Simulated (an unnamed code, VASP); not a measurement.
**NiTe2: VASP beside the unnamed code**

Aim: how closely do two programs agree when they are given the same cell, functional and k mesh? The cell is taken from a series of VASP runs on this material, whose earlier steps may have relaxed, scaled or displaced it; both programs get it as it stands.

Method: plane waves, with VASP 6.6.1 beside it; relaxation of cell and atoms at LDA, DFT+U, in the unnamed code.

## Step 1: The starting structure

It takes space group P-3m1 (No. 164, trigonal). Conventional cell: a = 3.744 Å, b = 3.744 Å, c = 5.099 Å, α = 90.00°, β = 90.00°, γ = 120.00°. Nearest to Te lie 3 Ni at 2.51 Å. Nearest to Ni lie 6 Te at 2.51 Å. Farther neighbours and most contacts between anions are not listed.

## Step 2: VASP: relaxation of cell and atoms, LDA, DFT+U

The relaxed volume is the usual yardstick between codes: its relative difference is about their pressure difference at one cell divided by the bulk modulus.

Lines of VASP's logs that name or quote its potential files are left out.

File INCAR:

```
SYSTEM = NiTe2
PREC = Accurate
ENCUT = 450
EDIFF = 1E-07
NELM = 100
ISMEAR = 0
SIGMA = 0.05
LREAL = .FALSE.
ALGO = Normal
GGA = CA
NBANDS = 19
ISPIN = 2
MAGMOM = 0 0 1
LDAU = .TRUE.
LDAUTYPE = 2
LDAUL = -1 2
LDAUU = 0 6.2
LDAUJ = 0 0
LDAUPRINT = 1
LASPH = .TRUE.
LMAXMIX = 4
LORBIT = 11
LWAVE = .FALSE.
LCHARG = .FALSE.
KPAR = 4
IBRION = 2
NSW = 50
ISIF = 3
EDIFFG = -0.002
```

File POSCAR:

```
NiTe2
1.0
    3.7444309669      0.0000000000      0.0000000000
   -1.8722154835      3.2427723400      0.0000000000
    0.0000000000      0.0000000000      5.0987802191
Te Ni
2 1
Direct
    0.6666666667      0.3333333333      0.7496337393
    0.3333333333      0.6666666667      0.2503662607
    0.0000000000      0.0000000000      0.0000000000
```

File KPOINTS:

```
Automatic mesh
0
Gamma
10 10 6
0 0 0
```

The projector-augmented-wave data sets are Te and Ni (LDA family, release 64).

Command:

```console
$ mpirun -np 4 vasp_std
```

Numbers of over 12 decimals in the logs are rounded to 6 here.

Output:

```text
[banner, memory and clock lines left out]
running    4 mpi-ranks, on    1 nodes
 distrk:  each k-point on    1 cores,    4 groups
 distr:  one band on    1 cores,    1 groups

 POSCAR found type information on POSCAR TeNi
 POSCAR found :  2 types and       3 ions
 LDA part: xc-table for (Slater(with rela. corr.)+CA(PZ))
 , standard interpolation
 POSCAR, INCAR and KPOINTS ok, starting setup
 FFT: planning ... GRIDC
 FFT: planning ... GRID_SOFT
 FFT: planning ... GRID
 WAVECAR not read
 entering main loop
       N       E                     dE             d eps       ncg     rms          rms(c)
DAV:   1     0.113729665844E+03    0.11373E+03   -0.81644E+03  5504   0.953E+02
DAV:   2    -0.330498022462E+01   -0.11703E+03   -0.11240E+03  5767   0.221E+02
DAV:   3    -0.114438859458E+02   -0.81389E+01   -0.80116E+01  6546   0.687E+01
DAV:   4    -0.116067097522E+02   -0.16282E+00   -0.16263E+00  6607   0.918E+00
DAV:   5    -0.116107935374E+02   -0.40838E-02   -0.40836E-02  6540   0.153E+00    0.136E+01
DAV:   6    -0.116077922159E+02    0.30013E-02   -0.12343E+00  6166   0.177E+01    0.757E+00
DAV:   7    -0.119076692181E+02   -0.29988E+00   -0.25003E+00  7006   0.353E+01    0.708E+00
DAV:   8    -0.115313598549E+02    0.37631E+00   -0.17902E+00  6016   0.256E+01    0.211E+00
DAV:   9    -0.115470262873E+02   -0.15666E-01   -0.78211E-02  7072   0.377E+00    0.777E-01
DAV:  10    -0.115482949856E+02   -0.12687E-02   -0.73596E-03  7485   0.912E-01    0.426E-01
DAV:  11    -0.115486748829E+02   -0.37990E-03   -0.21953E-03  7196   0.608E-01    0.141E-01
DAV:  12    -0.115487262320E+02   -0.51349E-04   -0.53105E-04  7542   0.326E-01    0.725E-02
DAV:  13    -0.115487489962E+02   -0.22764E-04   -0.66510E-05  7061   0.883E-02    0.287E-02
DAV:  14    -0.115487580121E+02   -0.90159E-05   -0.98662E-06  8111   0.378E-02    0.161E-02
DAV:  15    -0.115487643267E+02   -0.63146E-05   -0.73368E-06  7589   0.509E-02    0.715E-03
DAV:  16    -0.115487646036E+02   -0.27689E-06   -0.14240E-06  6220   0.114E-02    0.388E-03
DAV:  17    -0.115487646696E+02   -0.65924E-07   -0.11849E-07  3382   0.645E-03
   1 F= -.11548765E+02 E0= -.11548146E+02  d E =-.115488E+02  mag=     0.0000
[... from here on, the cycles between the ionic steps are left out ...]
   2 F= -.11548760E+02 E0= -.11548141E+02  d E =0.444362E-05  mag=     0.0000
   3 F= -.11548775E+02 E0= -.11548156E+02  d E =-.106490E-04  mag=    -0.0000
   4 F= -.11548775E+02 E0= -.11548156E+02  d E =-.106393E-04  mag=    -0.0000
   5 F= -.11548775E+02 E0= -.11548156E+02  d E =-.107631E-04  mag=     0.0000
   6 F= -.11548775E+02 E0= -.11548156E+02  d E =-.107582E-04  mag=    -0.0000
   7 F= -.11548775E+02 E0= -.11548156E+02  d E =-.107404E-04  mag=     0.0000
   8 F= -.11548777E+02 E0= -.11548160E+02  d E =-.146346E-05  mag=    -0.0000
 ZBRENT: can't locate minimum, use default step
 trial-energy change:   -0.000001  1 .order   -0.000002   -0.000002   -0.000002
 step:   3.5472(harm= 11.5064)  dis= 0.00066  next Energy=   -11.548786 (dE=-0.110E-04)
 bond charge predicted
       N       E                     dE             d eps       ncg     rms          rms(c)
DAV:   1    -0.115487907527E+02   -0.13798E-04   -0.45229E-04  6202   0.215E-01    0.341E-02
DAV:   2    -0.115488181402E+02   -0.27388E-04   -0.35046E-04  6336   0.369E-01    0.552E-02
DAV:   3    -0.115487791850E+02    0.38955E-04   -0.16445E-04  6170   0.261E-01    0.809E-03
DAV:   4    -0.115487784428E+02    0.74218E-06   -0.57072E-06  5978   0.193E-02    0.426E-03
DAV:   5    -0.115487784224E+02    0.20466E-07   -0.32371E-07  5538   0.699E-03
   9 F= -.11548778E+02 E0= -.11548167E+02  d E =-.301238E-05  mag=     0.0000
 curvature:  -2.52 expect dE=-0.201E-05 dE for cont linesearch -0.208E-07
 trial: gam= 0.47901 g(F)=  0.240E-06 g(S)=  0.560E-06 ort =-0.126E-06 (trialstep = 0.142E+01)
 search vector abs. value=  0.112E-05
 reached required accuracy - stopping structural energy minimisation
```

Hardware: 4 MPI ranks of AMD EPYC 7R43 (Zen 3), shared host.

From OUTCAR (step 2):

```text
ion  position               nearest neighbor table
   1  0.667  0.333  0.750-   3 2.51   3 2.51   3 2.51   2 3.34   2 3.34   2 3.34   2 3.35   2 3.35
                             2 3.35
   2  0.333  0.667  0.250-   3 2.51   3 2.51   3 2.51   1 3.34   1 3.34   1 3.34   1 3.35   1 3.35
                             1 3.35
   3  0.000  0.000  0.000-   1 2.51   2 2.51   2 2.51   1 2.51   1 2.51   2 2.51

  LATTYP: Found a hexagonal cell.
 ALAT       =     3.7444309669
 C/A-ratio  =     1.3616969479

 Subroutine GETGRP returns: Found 12 space group operations
 (whereof 12 operations were pure point group operations)

The static configuration has the point symmetry D_3d.

 Found     72 irreducible k-points:

   k-points           NKPTS =     72   k-points in BZ     NKDIM =     72   number of bands    NBANDS=     19

   dimension x,y,z NGX =    28 NGY =   28 NGZ =   36
   dimension x,y,z NGXF=    56 NGYF=   56 NGZF=   72

   ENCUT  =  450.0 eV  33.07 Ry    5.75 a.u.   6.48  6.48  8.82*2*pi/ulx,y,z

   NELECT =      22.0000    total number of electrons

 k-points in reciprocal lattice and weights: Automatic mesh
   0.00000000  0.00000000  0.00000000       0.002
   0.10000000  0.00000000  0.00000000       0.010
   0.20000000  0.00000000  0.00000000       0.010
   0.30000000  0.00000000  0.00000000       0.010
   0.40000000  0.00000000  0.00000000       0.010
   0.50000000  0.00000000  0.00000000       0.005
   0.10000000  0.10000000  0.00000000       0.010
   0.20000000  0.10000000  0.00000000       0.020
   0.30000000  0.10000000  0.00000000       0.020
[...]
0.40000000  0.20000000  0.50000000       0.010
   0.30000000  0.30000000  0.50000000       0.010

atom =   3  type =  2  l = 2

 onsite density matrix

spin component  1

  0.8931  0.0000  0.0000  0.0642 -0.0000
  0.0000  0.8486 -0.0000 -0.0000  0.0642
  0.0000 -0.0000  0.9337  0.0000 -0.0000
  0.0642 -0.0000  0.0000  0.8486 -0.0000
 -0.0000  0.0642 -0.0000 -0.0000  0.8931

spin component  2

 occupancies and eigenvectors

  o =  0.8028  v =  0.0000  0.0000  0.0000  0.0000  0.0000 -0.2153  0.7564 -0.0000  0.3024 -0.5385      0.0000  0.0000  0.0000  0.0000  0.0000  0.0000  0.0000  0.0000  0.0000  0.0000
  o =  0.8028  v =  0.0000  0.0000  0.0000  0.0000  0.0000  0.5385  0.3024 -0.0000 -0.7564 -0.2153      0.0000  0.0000  0.0000  0.0000  0.0000  0.0000  0.0000  0.0000  0.0000  0.0000
  o =  0.8028  v = -0.2153  0.7564 -0.0000  0.3024 -0.5385  0.0000  0.0000  0.0000  0.0000  0.0000      0.0000  0.0000  0.0000  0.0000  0.0000  0.0000  0.0000  0.0000  0.0000  0.0000
  o =  0.8028  v =  0.5385  0.3024 -0.0000 -0.7564 -0.2153  0.0000  0.0000  0.0000  0.0000  0.0000      0.0000  0.0000  0.0000  0.0000  0.0000  0.0000  0.0000  0.0000  0.0000  0.0000
  o =  0.9337  v =  0.0000 -0.0000 -1.0000  0.0000 -0.0000  0.0000  0.0000  0.0000  0.0000  0.0000      0.0000  0.0000  0.0000  0.0000  0.0000  0.0000  0.0000  0.0000  0.0000  0.0000
  o =  0.9337  v =  0.0000  0.0000  0.0000  0.0000  0.0000  0.0000 -0.0000 -1.0000  0.0000 -0.0000      0.0000  0.0000  0.0000  0.0000  0.0000  0.0000  0.0000  0.0000  0.0000  0.0000
  o =  0.9388  v =  0.0000  0.0000  0.0000  0.0000  0.0000  0.3024  0.5385 -0.0000  0.2153  0.7564      0.0000  0.0000  0.0000  0.0000  0.0000  0.0000  0.0000  0.0000  0.0000  0.0000
  o =  0.9388  v =  0.0000  0.0000  0.0000  0.0000  0.0000  0.7564 -0.2153  0.0000  0.5385 -0.3024      0.0000  0.0000  0.0000  0.0000  0.0000  0.0000  0.0000  0.0000  0.0000  0.0000
  o =  0.9388  v =  0.3024  0.5385 -0.0000  0.2153  0.7564  0.0000  0.0000  0.0000  0.0000  0.0000      0.0000  0.0000  0.0000  0.0000  0.0000  0.0000  0.0000  0.0000  0.0000  0.0000
  o =  0.9388  v =  0.7564 -0.2153  0.0000  0.5385 -0.3024  0.0000  0.0000  0.0000  0.0000  0.0000      0.0000  0.0000  0.0000  0.0000  0.0000  0.0000  0.0000  0.0000  0.0000  0.0000

 average (electrostatic) potential at core
       1 -86.5357       2 -86.5357       3 -80.8584

 E-fermi :   9.2235

 spin component 1
 k-point     1 :       0.0000    0.0000    0.0000
  band No.  band energies     occupation
    ...
      4       4.6832      1.00000
      5       4.6832      1.00000
      6       5.8038      1.00000
      7       5.8038      1.00000
      8       6.3589      1.00000
      9       9.7797      0.00000
     10       9.7797      0.00000
     11      10.1204      0.00000
     12      10.1204      0.00000
     13      12.0148      0.00000
    ...

 k-point     2 :       0.1000    0.0000    0.0000
  band No.  band energies     occupation
    ...
      6       5.7654      1.00000
      7       5.7891      1.00000
      8       6.3303      1.00000
      9       8.5048      1.00000
     10       8.9931      1.00000
     11      10.0262      0.00000
     12      10.7660      0.00000
     13      11.8195      0.00000
     14      13.6582      0.00000
     15      15.2348      0.00000
    ...

 k-point     3 :       0.2000    0.0000    0.0000
  band No.  band energies     occupation
    ...
      7       5.6989      1.00000
      8       6.1981      1.00000
      9       7.0127      1.00000
     10       8.0777      1.00000
     11       9.1583      0.96751
     12      11.2151      0.00000
     13      11.2517      0.00000
     14      13.6136      0.00000
     15      15.9476      0.00000
     16      16.4141      0.00000
    ...

 k-point     4 :       0.3000    0.0000    0.0000
  band No.  band energies     occupation
    ...
      7       5.5572      1.00000
      8       5.9508      1.00000
      9       6.4174      1.00000
     10       7.2583      1.00000
     11       8.1220      1.00000
     12      10.2582      0.00000
     13      11.4461      0.00000
     14      12.9096      0.00000
     15      15.8191      0.00000
     16      16.0784      0.00000
    ...

 k-point     5 :       0.4000    0.0000    0.0000
  band No.  band energies     occupation
    ...
      7       5.5672      1.00000
      8       5.8001      1.00000
      9       6.1673      1.00000
     10       6.5760      1.00000
     11       7.2303      1.00000
     12       9.3473      0.00023
     13      11.4919      0.00000
     14      12.5040      0.00000
     15      15.4500      0.00000
     16      15.5981      0.00000
    ...

 k-point     6 :       0.5000    0.0000    0.0000
  band No.  band energies     occupation
    ...
      8       5.8068      1.00000
      9       5.9235      1.00000
     10       6.1597      1.00000
     11       6.8500      1.00000
     12       8.9736      1.00000
     13      11.4964      0.00000
     14      12.3753      0.00000
     15      15.3390      0.00000
     16      15.4350      0.00000
     17      15.6373      0.00000
    ...

  Total       -0.0013738     -0.0013738     -0.0055714      0.0000000     -0.0000000     -0.0000000
  in kB       -0.0355844     -0.0355844     -0.1443158      0.0000000     -0.0000000     -0.0000000
  external PRESSURE =      -0.0718282 kB  Pullay stress =       0.0000000 kB

  energy-cutoff  :      450.00
  volume of cell :       61.85
      direct lattice vectors                 reciprocal lattice vectors
     3.743741914  0.000000000 -0.000000000     0.267112430  0.154217433  0.000000000
    -1.871870957  3.242175602  0.000000000    -0.000000000  0.308434867 -0.000000000
    -0.000000000  0.000000000  5.095899095     0.000000000 -0.000000000  0.196236225

 POSITION                                       TOTAL-FORCE (eV/Angst)
 -----------------------------------------------------------------------------------
      1.87187      1.08073      3.81944        -0.000000      0.000000      0.001577
     -0.00000      2.16145      1.27646         0.000000     -0.000000     -0.001577
     -0.00000      0.00000      0.00000         0.000000      0.000000      0.000000
 -----------------------------------------------------------------------------------
    total drift:                               -0.000000     -0.000000     -0.000000

  FREE ENERGIE OF THE ION-ELECTRON SYSTEM (eV)
  ---------------------------------------------------
  free  energy   TOTEN  =       -11.5487784224 eV

  energy  without entropy=      -11.5475548923  energy(sigma->0) =      -11.54816666

 reached required accuracy - stopping structural energy minimisation

 total charge
# of ion       s       p       d       tot
------------------------------------------
    1        1.411   1.881   0.078   3.370
    2        1.411   1.881   0.078   3.370
    3        0.447   0.542   8.796   9.785
--------------------------------------------------
tot          3.269   4.304   8.951  16.524

 magnetization (x)
# of ion       s       p       d       tot
------------------------------------------
    1        0.000   0.000  -0.000   0.000
    2        0.000   0.000  -0.000   0.000
    3       -0.000  -0.000   0.000   0.000
--------------------------------------------------
tot         -0.000   0.000   0.000   0.000

[... 1 further part left out ...]
```

The moments of VASP's start collapse, so its state is non-magnetic. A U on the itinerant d states of such a compound is hard to justify; it moves the bands at the Fermi level. The run keeps the 12 symmetry operations of its start, so it cannot find a distortion of lower symmetry.

(Part 1 of 2 ends here.)

[Lines on the potential files, build, host, timing and source positions are cut from VASP's logs without a mark.]

[Logs are printed without paths, hosts, clocks, repeated set-up lines and the standing remarks that a program may print on its own settings, such as how far it seeks lower states.]

[Hosts, paths, dates, database ids (printed as entryN), source tags and the programs' standing remarks are cut or masked in the printed files.]
